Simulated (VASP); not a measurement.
# EuSbO3 (Pm-3m) in VASP: further runs

One crystal, EuSbO3, is run at these levels: LDA+U; tasks: single point.

Program: VASP 6.6.1. These are calculated values, not measurements. Logs are shortened: lines on timing, memory, paths and dates and some standing lists are left out, and cuts for length are marked.

### 1 The structure

Symmetry: Pm-3m, No. 221, cubic system. Conventional cell: a = 4.219 Å, b = 4.219 Å, c = 4.219 Å, α = 90.00°, β = 90.00°, γ = 90.00°. Around Eu (site symmetry m-3m) lie 12 O at 2.98 Å. Sb (site symmetry m-3m) is surrounded by 6 O at 2.11 Å. Around O (site symmetry 4/mmm) lie 2 Sb at 2.11 Å.

The cell comes from a database or a generator and needn't be the stable form of this composition.

### 2 Single point, LDA+U, collinear spin, typed start

The input, INCAR:

```
SYSTEM = EuSbO3
PREC = Accurate
ENCUT = 520
EDIFF = 1E-6
ISMEAR = -1
SIGMA = 0.05
LREAL = .False.
LASPH = .True.
NELM = 150
ALGO = Normal
ISIF = 2
LWAVE = .False.
LCHARG = .False.
ISPIN = 2
MAGMOM = 9.1 0 0 0 0
LORBIT = 11
LMAXMIX = 6
LDAU = .True.
LDAUTYPE = 2
LDAUL = 3 -1 -1
LDAUU = 2 0 0
LDAUJ = 0 0 0
LDAUPRINT = 1
GGA = CA
NBANDS = 32
```

The input, KPOINTS:

```
regular mesh
0
Gamma
  6 6 6
  0 0 0
```

The input, POSCAR:

```
EuSbO3
1.0
    4.2186650000      0.0000000000      0.0000000000
    0.0000000000      4.2186650000      0.0000000000
    0.0000000000      0.0000000000      4.2186650000
Eu Sb O
1 1 3
Direct
    0.0000000000      0.0000000000      0.0000000000
    0.5000000000      0.5000000000      0.5000000000
    0.5000000000      0.5000000000      0.0000000000
    0.5000000000      0.0000000000      0.5000000000
    0.0000000000      0.5000000000      0.5000000000
```

Potentials or basis: VASP PAW PBE potentials, release 64 (Eu, Sb, O).

Started as:

```bash
cat potpaw_PBE.64/Eu/POTCAR potpaw_PBE.64/Sb/POTCAR potpaw_PBE.64/O/POTCAR > POTCAR
mpirun -np 1 vasp_std > vasp.out
```

OUTCAR:

```text
SYSTEM = EuSbO3
   PREC = Accurate
   ENCUT = 520
   EDIFF = 1E-6
   ISMEAR = -1
   LREAL = .False.
   LASPH = .True.
   NELM = 150
   ISIF = 2
   ISPIN = 2
   LORBIT = 11
   GGA = CA

 ion  position               nearest neighbor table
   1  0.000  0.000  0.000-   2 3.65   2 3.65   2 3.65   2 3.65   2 3.65   2 3.65   2 3.65   2 3.65

   2  0.500  0.500  0.500-   3 2.11   4 2.11   5 2.11   3 2.11   4 2.11   5 2.11   1 3.65   1 3.65
                             1 3.65   1 3.65   1 3.65   1 3.65   1 3.65   1 3.65
   3  0.500  0.500  0.000-   2 2.11   2 2.11
   4  0.500  0.000  0.500-   2 2.11   2 2.11
   5  0.000  0.500  0.500-   2 2.11   2 2.11

  LATTYP: Found a simple cubic cell.
 ALAT       =     4.2186650000

  Lattice vectors:

 A1 = (   4.2186650000,   0.0000000000,   0.0000000000)
 A2 = (   0.0000000000,   4.2186650000,   0.0000000000)
 A3 = (   0.0000000000,   0.0000000000,   4.2186650000)

Analysis of symmetry for initial positions (statically):
=====================================================================
 Subroutine PRICEL returns:
 Original cell was already a primitive cell.

 Routine SETGRP: Setting up the symmetry group for a
 simple cubic supercell.

 Subroutine GETGRP returns: Found 48 space group operations
 (whereof 48 operations were pure point group operations)
 out of a pool of 48 trial point group operations.

The static configuration has the point symmetry O_h .

Analysis of symmetry for dynamics (positions and initial velocities):
=====================================================================
 Subroutine PRICEL returns:
 Original cell was already a primitive cell.

 Routine SETGRP: Setting up the symmetry group for a
 simple cubic supercell.

 Subroutine GETGRP returns: Found 48 space group operations
 (whereof 48 operations were pure point group operations)
 out of a pool of 48 trial point group operations.

The dynamic configuration has the point symmetry O_h .

Analysis of structural, dynamic, and magnetic symmetry:
=====================================================================
 Subroutine PRICEL returns:
 Original cell was already a primitive cell.

 Routine SETGRP: Setting up the symmetry group for a
 simple cubic supercell.

 Subroutine GETGRP returns: Found 48 space group operations
 (whereof 48 operations were pure point group operations)
 out of a pool of 48 trial point group operations.

The overall configuration has the point symmetry O_h .

 Subroutine INISYM returns: Found 48 space group operations
 (whereof 48 operations are pure point group operations),
 and found     1 'primitive' translations

----------------------------------------------------------------------------------------

                                     Primitive cell

  volume of cell :      75.0801
[... 144 lines left out ...]
  0.0000 -0.0000 -0.0000 -0.0000  0.0025  0.0000  0.9741

spin component  2

  0.0014  0.0000 -0.0009  0.0000 -0.0000 -0.0000  0.0000
  0.0000  0.0007  0.0000 -0.0000  0.0000  0.0000  0.0000
 -0.0009  0.0000  0.0019 -0.0000 -0.0000  0.0000  0.0000
  0.0000 -0.0000 -0.0000  0.0007  0.0000  0.0000 -0.0000
 -0.0000  0.0000 -0.0000  0.0000  0.0019  0.0000  0.0009
 -0.0000  0.0000  0.0000  0.0000  0.0000  0.0026  0.0000
  0.0000  0.0000  0.0000 -0.0000  0.0009  0.0000  0.0014

 occupancies and eigenvectors

  o =  0.0007  v =  0.0000  0.0000  0.0000  0.0000  0.0000  0.0000  0.0000  0.0000 -1.0000  0.0000 -0.0000  0.0000 -0.0000 -0.0000      0.0000  0.0000  0.0000  0.0000  0.0000  0.0000  0.0000  0.0000  0.0000  0.0000  0.0000  0.0000  0.0000  0.0000
  o =  0.0007  v =  0.0000  0.0000  0.0000  0.0000  0.0000  0.0000  0.0000  0.7906  0.0000  0.6124 -0.0005  0.0003  0.0000 -0.0004      0.0000  0.0000  0.0000  0.0000  0.0000  0.0000  0.0000  0.0000  0.0000  0.0000  0.0000  0.0000  0.0000  0.0000
  o =  0.0007  v =  0.0000  0.0000  0.0000  0.0000  0.0000  0.0000  0.0000 -0.0004  0.0000 -0.0003 -1.0000  0.0006  0.0000 -0.0007      0.0000  0.0000  0.0000  0.0000  0.0000  0.0000  0.0000  0.0000  0.0000  0.0000  0.0000  0.0000  0.0000  0.0000
  o =  0.0007  v =  0.0000  0.0000  0.0000  0.0000  0.0000  0.0000  0.0000 -0.0004  0.0000 -0.0003  0.0009  0.6124 -0.0000 -0.7906      0.0000  0.0000  0.0000  0.0000  0.0000  0.0000  0.0000  0.0000  0.0000  0.0000  0.0000  0.0000  0.0000  0.0000
  o =  0.0026  v =  0.0000  0.0000  0.0000  0.0000  0.0000  0.0000  0.0000 -0.6124 -0.0000  0.7906 -0.0000  0.0001 -0.0006  0.0001      0.0000  0.0000  0.0000  0.0000  0.0000  0.0000  0.0000  0.0000  0.0000  0.0000  0.0000  0.0000  0.0000  0.0000
  o =  0.0026  v =  0.0000  0.0000  0.0000  0.0000  0.0000  0.0000  0.0000  0.0001  0.0000 -0.0001  0.0000  0.7906 -0.0010  0.6124      0.0000  0.0000  0.0000  0.0000  0.0000  0.0000  0.0000  0.0000  0.0000  0.0000  0.0000  0.0000  0.0000  0.0000
  o =  0.0026  v =  0.0000  0.0000  0.0000  0.0000  0.0000  0.0000  0.0000  0.0003 -0.0000 -0.0004 -0.0000 -0.0008 -1.0000 -0.0006      0.0000  0.0000  0.0000  0.0000  0.0000  0.0000  0.0000  0.0000  0.0000  0.0000  0.0000  0.0000  0.0000  0.0000
  o =  0.9554  v =  0.0000  1.0000 -0.0000  0.0000  0.0000 -0.0000 -0.0000  0.0000  0.0000  0.0000  0.0000  0.0000  0.0000  0.0000      0.0000  0.0000  0.0000  0.0000  0.0000  0.0000  0.0000  0.0000  0.0000  0.0000  0.0000  0.0000  0.0000  0.0000
  o =  0.9721  v =  0.0000  0.0000  0.0000 -0.2472 -0.5934  0.0000  0.7660  0.0000  0.0000  0.0000  0.0000  0.0000  0.0000  0.0000      0.0000  0.0000  0.0000  0.0000  0.0000  0.0000  0.0000  0.0000  0.0000  0.0000  0.0000  0.0000  0.0000  0.0000
  o =  0.9721  v = -0.7906 -0.0000 -0.6124 -0.0000 -0.0000  0.0000  0.0000  0.0000  0.0000  0.0000  0.0000  0.0000  0.0000  0.0000      0.0000  0.0000  0.0000  0.0000  0.0000  0.0000  0.0000  0.0000  0.0000  0.0000  0.0000  0.0000  0.0000  0.0000
  o =  0.9721  v =  0.0000  0.0000  0.0000 -0.9690  0.1514  0.0000 -0.1954  0.0000  0.0000  0.0000  0.0000  0.0000  0.0000  0.0000      0.0000  0.0000  0.0000  0.0000  0.0000  0.0000  0.0000  0.0000  0.0000  0.0000  0.0000  0.0000  0.0000  0.0000
  o =  0.9773  v =  0.0000 -0.0000 -0.0000 -0.0000  0.1998 -0.9676  0.1547  0.0000  0.0000  0.0000  0.0000  0.0000  0.0000  0.0000      0.0000  0.0000  0.0000  0.0000  0.0000  0.0000  0.0000  0.0000  0.0000  0.0000  0.0000  0.0000  0.0000  0.0000
  o =  0.9773  v =  0.0000 -0.0000 -0.0000 -0.0000 -0.7649 -0.2527 -0.5925  0.0000  0.0000  0.0000  0.0000  0.0000  0.0000  0.0000      0.0000  0.0000  0.0000  0.0000  0.0000  0.0000  0.0000  0.0000  0.0000  0.0000  0.0000  0.0000  0.0000  0.0000
  o =  0.9773  v =  0.6124 -0.0000 -0.7906 -0.0000 -0.0000  0.0000  0.0000  0.0000  0.0000  0.0000  0.0000  0.0000  0.0000  0.0000      0.0000  0.0000  0.0000  0.0000  0.0000  0.0000  0.0000  0.0000  0.0000  0.0000  0.0000  0.0000  0.0000  0.0000

 number of electron      39.9999985 magnetization       6.9045548

 Free energy of the ion-electron system (eV)
  ---------------------------------------------------
  ext. energy  EPLUGINS =         0.00000000
  ---------------------------------------------------
  free energy    TOTEN  =       -42.88078508 eV

  energy without entropy =      -42.86138573  energy(sigma->0) =      -42.87108540

 E-fermi :   5.9416     XC(G=0): -11.1158

 val. band max:        5.9416319286   @ k =   0.5000   0.1667   0.0000
 cond. band min:       5.9735723092   @ k =   0.5000   0.1667   0.0000
 fundamental gap:      0.0319403806
 Fermi energy:         5.9416461378

 spin component 1

 k-point     1 :       0.0000    0.0000    0.0000
  band No.  band energies     occupation
      1     -34.9005      1.00000
      2     -14.4211      1.00000
      3     -13.8859      1.00000
      4     -13.8859      1.00000
      5     -13.8859      1.00000
      6     -12.1754      1.00000
[... 689 lines left out ...]
     31      11.1278      0.00000
     32      11.1278      0.00000
 Fermi energy:         5.9416461378

 spin component 2

 k-point     1 :       0.0000    0.0000    0.0000
  band No.  band energies     occupation
      1     -32.0571      1.00000
      2     -14.4371      1.00000
      3     -12.2091      1.00000
      4     -12.2091      1.00000
      5     -11.7826      1.00000
      6     -11.7826      1.00000
[... 689 lines left out ...]
     31      12.0104      0.00000
     32      12.0104      0.00000

------------------------ aborting loop because EDIFF is reached ----------------------------------------

  FORCE on cell =-STRESS in cart. coord.  units (eV):
  Direction    XX          YY          ZZ          XY          YZ          ZX
  --------------------------------------------------------------------------------------
  -------------------------------------------------------------------------------------
  Total       -3.8229573     -3.8229573     -3.8229573     -0.0000000      0.0000000     -0.0000000
  in kB      -81.5802281    -81.5802281    -81.5802281     -0.0000000      0.0000000     -0.0000000
  external PRESSURE =     -81.5802281 kB  Pullay stress =       0.0000000 kB

 VOLUME and BASIS-vectors are now :
 -----------------------------------------------------------------------------
  energy-cutoff  :      520.00
  volume of cell :       75.08
      direct lattice vectors                 reciprocal lattice vectors
     4.218665000  0.000000000  0.000000000     0.237041813  0.000000000  0.000000000
     0.000000000  4.218665000  0.000000000     0.000000000  0.237041813  0.000000000
     0.000000000  0.000000000  4.218665000     0.000000000  0.000000000  0.237041813

 POSITION                                       TOTAL-FORCE (eV/Angst)
 -----------------------------------------------------------------------------------
      0.00000      0.00000      0.00000         0.000000      0.000000      0.000000
      2.10933      2.10933      2.10933         0.000000      0.000000      0.000000
      2.10933      2.10933      0.00000         0.000000      0.000000      0.000000
      2.10933      0.00000      2.10933         0.000000      0.000000      0.000000
      0.00000      2.10933      2.10933         0.000000      0.000000      0.000000
 -----------------------------------------------------------------------------------
    total drift:                                0.000000     -0.000000     -0.000000

  FREE ENERGIE OF THE ION-ELECTRON SYSTEM (eV)
  ---------------------------------------------------
  free  energy   TOTEN  =       -42.8807850820 eV

  energy  without entropy=      -42.8613857266  energy(sigma->0) =      -42.87108540

 total charge

# of ion       s       p       d       f       tot
--------------------------------------------------
    1        2.003   5.700   0.163   6.807  14.673
    2        1.197   0.888   0.178   0.000   2.264
    3        1.569   3.384   0.000   0.000   4.952
    4        1.569   3.384   0.000   0.000   4.952
    5        1.569   3.384   0.000   0.000   4.952
--------------------------------------------------
tot          7.906  16.739   0.342   6.807  31.794

 magnetization (x)

# of ion       s       p       d       f       tot
--------------------------------------------------
    1       -0.012  -0.095   0.025   6.787   6.705
    2       -0.013  -0.004   0.000   0.000  -0.017
    3       -0.001  -0.021   0.000   0.000  -0.022
    4       -0.001  -0.021   0.000   0.000  -0.022
    5       -0.001  -0.021   0.000   0.000  -0.022
--------------------------------------------------
tot         -0.028  -0.162   0.025   6.787   6.622
```

It took 38 s on 1 thread of Intel Xeon 6975P-C (Granite Rapids), shared host; peak memory 0.22 GiB.

What came out:

```
Free energy                                           : -42.8808 eV
Pressure                                              : -8.2 GPa
Band gap on the k mesh                                : none (metal or under the smearing width)
Net moment                                            : 6.90 μB per cell
Site moments                                          : Eu +6.71; Sb -0.02; O -0.02 μB
Valence electrons inside the program's atomic spheres : Eu 14.67; Sb 2.26; O 4.95
```

Eigenvalues of the final occupation matrices:
| site | spin | trace | eigenvalues |
| --- | --- | --- | --- |
| site 1 f | 1 | 6.80 | 0.96 0.97 0.97 0.97 0.98 0.98 0.98 |
| site 1 f | 2 | 0.01 | 0.00 0.00 0.00 0.00 0.00 0.00 0.00 |

Caveat: the PAW data sets were made with another functional, which shifts forces and pressure a little; spin-orbit coupling is left out, which moves the levels of the heavy elements; a cell with one magnetic atom can't hold antiferromagnetic order, which such compounds often take.

[end of part 1 of 2]
